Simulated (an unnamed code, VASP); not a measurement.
# GeS: VASP beside the unnamed code

Aim: how closely do two programs agree when they are given the same cell, functional and k mesh? Of the first pair: The structure shown is the start of the unnamed-code relaxation below; VASP solves that cell, so the two are compared at the walk's first step.

Calculated with the unnamed code; plane waves, with VASP 6.6.1 beside it; PBE with D3(BJ).

## (1) The structure

The structure is orthorhombic, space group Pnma (No. 62). Conventional cell: a = 10.728 Å, b = 3.706 Å, c = 4.384 Å, α = 90.00°, β = 90.00°, γ = 90.00°. S has 3 Ge at 2.48 Å nearest. Nearest to Ge lie 3 S at 2.48 Å. Farther neighbours and most contacts between anions are not listed.

## (2) the unnamed code: relaxation, PBE with D3(BJ)

The unnamed code runs on its PAW soft_1 files.

The two programs are compared at the cell with which this relaxation starts, whose forces are those of its first step.

input.yaml reads:

```yaml
crystal:
  lattice:
    - [10.7277440115, 0.0, 0.0]
    - [0.0, 3.7060224413, 0.0]
    - [0.0, 0.0, 4.3844173475]
  atoms:
    - { symbol: S, position: [0.8493789052, 0.25, 0.4947899285] }
    - { symbol: S, position: [0.6506210948, 0.75, -0.0052100715] }
    - { symbol: S, position: [0.3493789052, 0.25, 1.0052100715] }
    - { symbol: S, position: [0.1506210948, 0.75, 0.5052100715] }
    - { symbol: Ge, position: [0.1244417758, 0.25, 0.1351038615] }
    - { symbol: Ge, position: [0.3755582242, 0.75, 0.6351038615] }
    - { symbol: Ge, position: [0.6244417758, 0.25, 0.3648961385] }
    - { symbol: Ge, position: [0.8755582242, 0.75, 0.8648961385] }
kpoints:
  mp_grid: { grid: [6, 12, 12] }
hamiltonian:
  xc: pbe
  dispersion: d3bj
  pseudopotentials: { kind: paw, paw: { folder: soft_1 } }
scf:
  occupations: { method: gaussian, width: 0.02 }
output:
  forces: true
  stress: true
  eigenvalues: true
relax:
  adjacent_minimum: "off"
  f_tol: 0.001
  max_steps: 60
  cell: { stress_tol: 0.01, fix: [volume] }
```

Run with:

```bash
$ dft run input.yaml --threads 8 --pin off --max-ram 16384MiB --backend cpu --events-out ev --progress --plain --runs-dir out
```

Numbers of over 12 decimals in the logs are rounded to 6 here.

Output:

```text
Engine: dft, aarch64-unknown-linux-gnu
Pseudopotentials: kind: paw
Pseudopotential: S, paw, valence charge 6, recommended cutoff 420 eV (normal), soft_1/S.paw
Pseudopotential: Ge, paw, valence charge 14, recommended cutoff 420 eV (normal), soft_1/Ge.paw
Functional definition: PBE
  parameter kappa = 0.804
  parameter beta = 0.066725
  exchange = pbe_x(kappa = kappa, mu = beta*pi^2/3)
  correlation = pbe_c(beta = beta)
Crystal: 8 atoms, lattice volume = 174.312 Å³
Basis set: ecut = 420 eV, 3409 PW (Γ), exchange–correlation on 144×50×60 points (8 copies of the dense FFT grid, shifted against one another)
Bands: 48, of which v1, the nominal top of the filled ones, is band 40 counted from 1 (39 counted from 0)
Symmetry: 8 space group operations
Space group: Pnma (ITA 62), of the structure as read, at distance tolerance 5.6e-5 Å
k-points: 196 of 864
Non-local potential: S, projectors of the file, l = 0: 2, l = 1: 2, l = 2: 1
Non-local potential: Ge, projectors of the file, l = 0: 2, l = 1: 2, l = 2: 3, l = 3: 1
PAW form: soft (Blöchl's): semilocal exchange-correlation on the pseudo side does not see the compensation charge
PAW one-centre angular grid: S, 110 points (default); XC on 64 Gauss nodes
PAW one-centre angular grid: Ge, 590 points (default); XC on 64 Gauss nodes
Initial density: superposition of atomic densities (chi_scale 0.1, normalization cell, long waves kept (reshape's long-wave potential 0.02 eV rms))
Initial wavefunctions: pseudopotential atomic-orbital guess
Functional: x = pbe(κ = 0.804, μ = 0.219515), c = pbe(β = 0.066725)
SCF iter   1: F=—  HF=-20793.167355 eV  |F-HF|=—  |Δ(HF+E_count)|=         —  Δρ=2.84e-2  dr2=1.14e0  ethr=3.10e-3  ⟨swp⟩=6.8  Hψ=38413  notcnv=0
preconditioner: auto → Resta (q_TF=auto, 2.396 Å⁻¹)  ε∞=2.9  [insulator: Δε(μ)=1.372 eV  Ē_g=18.366 eV  σ=0.020 eV  W_gap=1.00  n_scr=44 (ndim 8)  ℏωp=25.2 eV  f_vac=0.000  D(μ)=0.00/eV (n_scr^D=0)  ε∞_Penn≈2.9]
SCF iter   2: F=—  HF=-20792.966351 eV  |F-HF|=—  |Δ(HF+E_count)|=   2.01e-1  Δρ=1.48e-2  dr2=2.93e-1  ethr=1.42e-3  ⟨swp⟩=2.0  Hψ=11956  notcnv=0  defer=588
SCF iter   3: F=—  HF=-20792.943802 eV  |F-HF|=—  |Δ(HF+E_count)|=   2.25e-2  Δρ=2.57e-3  dr2=1.08e-2  ethr=3.66e-4  ⟨swp⟩=3.1  Hψ=17669  notcnv=0  defer=588
SCF iter   4: F=—  HF=-20792.942095 eV  |F-HF|=—  |Δ(HF+E_count)|=   1.71e-3  Δρ=9.77e-4  dr2=1.40e-3  ethr=1.35e-5  ⟨swp⟩=2.0  Hψ=17640  notcnv=0  defer=588
SCF iter   5: F=—  HF=-20792.942722 eV  |F-HF|=—  |Δ(HF+E_count)|=   6.27e-4  Δρ=3.05e-4  dr2=1.74e-4  ethr=1.75e-6  ⟨swp⟩=2.0  Hψ=16660  notcnv=0  defer=588
SCF iter   6: F=—  HF=-20792.942811 eV  |F-HF|=—  |Δ(HF+E_count)|=   8.95e-5  Δρ=1.27e-4  dr2=2.42e-5  ethr=2.17e-7  ⟨swp⟩=2.0  Hψ=16660  notcnv=0  defer=588
SCF iter   7: F=—  HF=-20792.943083 eV  |F-HF|=—  |Δ(HF+E_count)|=   2.71e-4  Δρ=3.05e-5  dr2=1.79e-6  ethr=3.02e-8  ⟨swp⟩=2.0  Hψ=13296  notcnv=0  defer=588
SCF iter   8: F=-20792.943085 eV  HF=-20792.943085 eV  |F-HF|=8.73e-8  |Δ(HF+E_count)|=   2.08e-6  Δρ=6.95e-6  dr2=6.77e-8  ethr=1.25e-10  ⟨swp⟩=10.3  Hψ=46081  notcnv=0
[...]
SCF iter   4: F=—  HF=-20792.949274 eV  |F-HF|=—  |Δ(HF+E_count)|=   6.49e-8  Δρ=3.36e-6  dr2=2.32e-8  ethr=2.03e-10  ⟨swp⟩=2.0  Hψ=17248  notcnv=0
SCF iter   5: F=-20792.949274 eV  HF=-20792.949274 eV  |F-HF|=9.46e-11  |Δ(HF+E_count)|=   7.71e-9  Δρ=1.04e-6  dr2=1.31e-9  ethr=2.69e-12  ⟨swp⟩=3.9  Hψ=39685  notcnv=0
SCF 6 converged in 5 iterations: F = -20792.949274 eV  dr2 = 1.31e-9
relax step   6: F+E_penalty+E_count = -20792.94927379 eV  Δ(F+E_penalty+E_count) = -1.924e-5 eV  max|allowed force component| = 1.293e-3 eV/Å  Δτ_max = 0.0021 Å  P = -1.046 GPa  Ω = 174.312 Å³  energy of the carried Pulay correction = -4.104e-18 eV  fix = [volume]  reactions: volume -1.046 GPa  (5 SCF iters, dr2 threshold 2.15e-9 eV, accepted)
[...]
relax step   7: F+E_penalty+E_count = -20792.94927501 eV  Δ(F+E_penalty+E_count) = -1.225e-6 eV  max|allowed force component| = 6.153e-5 eV/Å  Δτ_max = 0.0004 Å  P = -1.047 GPa  Ω = 174.312 Å³  energy of the carried Pulay correction = -4.104e-18 eV  fix = [volume]  reactions: volume -1.047 GPa  (5 SCF iters, dr2 threshold 1.04e-10 eV, accepted)
[...]
relax step   8: F+E_penalty+E_count = -20792.94928638 eV  Δ(F+E_penalty+E_count) = -1.137e-5 eV  max|allowed force component| = 6.759e-5 eV/Å  Δτ_max = 0.0000 Å  P = -1.047 GPa  Ω = 174.312 Å³  fix = [volume]  reactions: volume -1.047 GPa  stress off target by 1.08e-3 GPa on what of the cell is left free  SCF on the basis re-selected at this cell (its energy is not comparable with the rows above)  (6 SCF iters)
basis re-selected at this cell: Δ(F+E_penalty+E_count) = -1.137e-5 eV, ΔP = +0.001 GPa vs the last step (what re-selecting the basis moved, of the pressure what is left beyond the Pulay correction that the steps carried, after the strain that the cell walked since its last selection, with what the two solves' SCF thresholds leave and, on support functions, any second-order correction that the steps lacked; it is no m [...]
SCF converged after 6 iterations
Free energy (F): -20792.949286 eV
Harris-Foulkes:  -20792.949286 eV  (|F-HF|=3.64e-12)
Internal energy: -20792.949286 eV  (E = F + TS)
E sigma→0 (E₀):  -20792.949286 eV
Fermi energy:    7.375621 eV
--- Per-component energies (eV) ---
  E_band       = -655.286506
  E_kinetic    = 782.900613
  E_local      = -9633.224118  (includes V_loc(G=0)·N_el)
  E_nonlocal   = 989.065160
  E_hartree    = 4477.221051
  E_xc         = -641.648509
  E_vxc        = -588.913055  (∫ρ·V_xc dr)
  E_paw        = -10462.207386  (= ΣΔE_a)
  E_vpaw       = -1159.557246  (= ΣTr[D̂ρ^β])
  E_aug_tail   = 0.000061  (compensation charges beyond the density's cutoff)
  E_ewald      = -6302.457463
  E_disp       = -2.598696  (pairwise vdW)
  E_smearing   = -0.000000  (= −TS)
  E_closure    = -0.000000  (closes the sum)
  Σ components = -20792.949286   (vs F -20792.949286, Δ=0.00e0)
--- Forces (eV/Å), atoms counted from 1 ---
  atom   1  S     -0.00006759    -0.00000000     0.00001407
  atom   2  S      0.00006759    -0.00000000     0.00001407
  atom   3  S     -0.00006759     0.00000000    -0.00001407
  atom   4  S      0.00006759     0.00000000    -0.00001407
  atom   5  Ge     0.00002703    -0.00000000    -0.00005691
  atom   6  Ge    -0.00002703    -0.00000000    -0.00005691
  atom   7  Ge     0.00002703     0.00000000     0.00005691
  atom   8  Ge    -0.00002703     0.00000000     0.00005691
  max |Σ_I F_I| component: 0.00e0 eV/Å
--- Stress (GPa, compression-positive) ---
       -1.046390       0.000000       0.000000
        0.000000      -1.047694      -0.000000
        0.000000      -0.000000      -1.045759
  P = ⅓ Tr σ = -1.0466 GPa (-10.466 kbar)
--- Band table (eV; the first three rows and the last of 196) ---
  k-point 0: bands = [... 36 lower, 5.1981, 5.9343, 6.0316, 6.7366, 8.0146, 9.4259, 9.5523, 9.7479, ... 4 higher]
  k-point 1: bands = [... 36 lower, 5.1906, 5.8950, 6.0420, 6.7181, 8.0368, 9.5018, 9.5539, 9.5833, ... 4 higher]
  k-point 2: bands = [... 36 lower, 5.2722, 5.5735, 6.3202, 6.6296, 8.1527, 9.1217, 9.5707, 9.6378, ... 4 higher]
  k-point 195: bands = [... 36 lower, 5.4228, 5.4228, 5.4228, 5.4228, 9.7070, 9.7070, 9.7070, 9.7070, ... 4 higher]
--- Relaxed structure (7 steps of the walk, 7 accepted, 1 SCFs on fresh bases) ---
  F+E_penalty+E_count = -20792.94928638 eV   max|allowed force component| = 6.759e-5 eV/Å   (the final SCF, on the basis selected at the relaxed cell)
  cell:  # Å, volume = 174.3124 Å³
    - [10.739129, 0, 0]
    - [0, 3.681059, -2.156112992705939e-19]
    - [0, -2.550793838440446e-19, 4.409472]
  atoms:
    - { symbol: S, position: [0.848249, 0.25, 0.496688] }
    - { symbol: S, position: [0.651751, 0.75, -0.00331185] }
    - { symbol: S, position: [0.348249, 0.25, 1.003312] }
    - { symbol: S, position: [0.151751, 0.75, 0.503312] }
    - { symbol: Ge, position: [0.125295, 0.25, 0.137267] }
    - { symbol: Ge, position: [0.374705, 0.75, 0.637267] }
    - { symbol: Ge, position: [0.625295, 0.25, 0.362733] }
    - { symbol: Ge, position: [0.874705, 0.75, 0.862733] }
```

It took 1.7 min on 8 threads of Arm Neoverse V2, shared host; peak memory 1.5 GiB.

## (3) VASP: single point, PBE with D3(BJ), start cell, pair 1

The same cell, functional, mesh and smearing now go to VASP, with its own data sets.

Lines of VASP's logs that name or quote its potential files are left out.

INCAR reads:

```
SYSTEM = GeS
PREC = Accurate
ENCUT = 410
EDIFF = 1E-06
NELM = 120
ISMEAR = 0
SIGMA = 0.02
LREAL = .FALSE.
ALGO = Normal
GGA = PE
IVDW = 12
NBANDS = 49
LORBIT = 11
LWAVE = .FALSE.
LCHARG = .FALSE.
ISIF = 2
LASPH = .TRUE.
GGA_COMPAT = .FALSE.
EFERMI = MIDGAP
KPAR = 2
```

POSCAR reads:

```
GeS
1.0
   10.7277440000      0.0000000000      0.0000000000
    0.0000000000      3.7060220000      0.0000000000
    0.0000000000      0.0000000000      4.3844170000
S Ge
4 4
Direct
    0.8493788629      0.2500001349      0.4947900143
    0.6506211371      0.7500001349      0.9947900143
    0.3493788629      0.2500001349      0.0052100997
    0.1506211371      0.7500001349      0.5052100997
    0.1244418211      0.2500001349      0.1351038804
    0.3755581789      0.7500001349      0.6351038804
    0.6244418211      0.2500001349      0.3648962336
    0.8755581789      0.7500001349      0.8648962336
```

KPOINTS reads:

```
Automatic mesh
0
Gamma
6 12 12
0 0 0
```

Potentials, in the order of the species: S and Ge_d (PBE family, release 64).

Run with:

```bash
$ mpirun -np 2 vasp_std
```

Output:

```text
[banner, memory and clock lines left out]
running    2 mpi-ranks, on    1 nodes
 distrk:  each k-point on    1 cores,    2 groups
 distr:  one band on    1 cores,    1 groups

 POSCAR found type information on POSCAR S Ge
 POSCAR found :  2 types and       8 ions
 LDA part: xc-table for (Slater+PW92), standard interpolation
 POSCAR, INCAR and KPOINTS ok, starting setup
 FFT: planning ... GRIDC
 FFT: planning ... GRID_SOFT
 FFT: planning ... GRID
 WAVECAR not read
 entering main loop
       N       E                     dE             d eps       ncg     rms          rms(c)
DAV:   1     0.848468853859E+03    0.84847E+03   -0.32206E+04 24160   0.316E+03
DAV:   2     0.131059823548E+03   -0.71741E+03   -0.68761E+03 19232   0.874E+02
DAV:   3    -0.248764610630E+02   -0.15594E+03   -0.14925E+03 22724   0.214E+02
DAV:   4    -0.370513844414E+02   -0.12175E+02   -0.12016E+02 23086   0.674E+01
DAV:   5    -0.374764632684E+02   -0.42508E+00   -0.42400E+00 23027   0.127E+01    0.122E+01
DAV:   6    -0.366331547561E+02    0.84331E+00   -0.18594E+00 27196   0.688E+00    0.809E+00
DAV:   7    -0.366407391970E+02   -0.75844E-02   -0.63911E-01 24818   0.276E+00    0.220E+00
DAV:   8    -0.366344490272E+02    0.62902E-02   -0.67050E-02 26613   0.185E+00    0.372E-01
DAV:   9    -0.366347977199E+02   -0.34869E-03   -0.94614E-03 23453   0.660E-01    0.144E-01
DAV:  10    -0.366349173136E+02   -0.11959E-03   -0.84957E-04 22765   0.142E-01    0.679E-02
DAV:  11    -0.366349912831E+02   -0.73970E-04   -0.12650E-04 25715   0.661E-02    0.278E-02
DAV:  12    -0.366349859287E+02    0.53544E-05   -0.43006E-05 22684   0.296E-02    0.121E-02
DAV:  13    -0.366349879496E+02   -0.20209E-05   -0.11470E-05 20635   0.222E-02    0.505E-03
DAV:  14    -0.366349878569E+02    0.92698E-07   -0.12273E-06 14548   0.814E-03
   1 F= -.39236317E+02 E0= -.39236317E+02  d E =0.000000E+00
```

(Continued in part 2 of 2.)

[Lines on the potential files, build, host, timing and source positions are cut from VASP's logs without a mark.]

[Logs are printed without paths, hosts, clocks, repeated set-up lines and the standing remarks that a program may print on its own settings, such as how far it seeks lower states.]

[Hosts, paths, dates, database ids (printed as entryN), source tags and the programs' standing remarks are cut or masked in the printed files.]

[VASP runs that did not converge can be left out without a line of their own.]
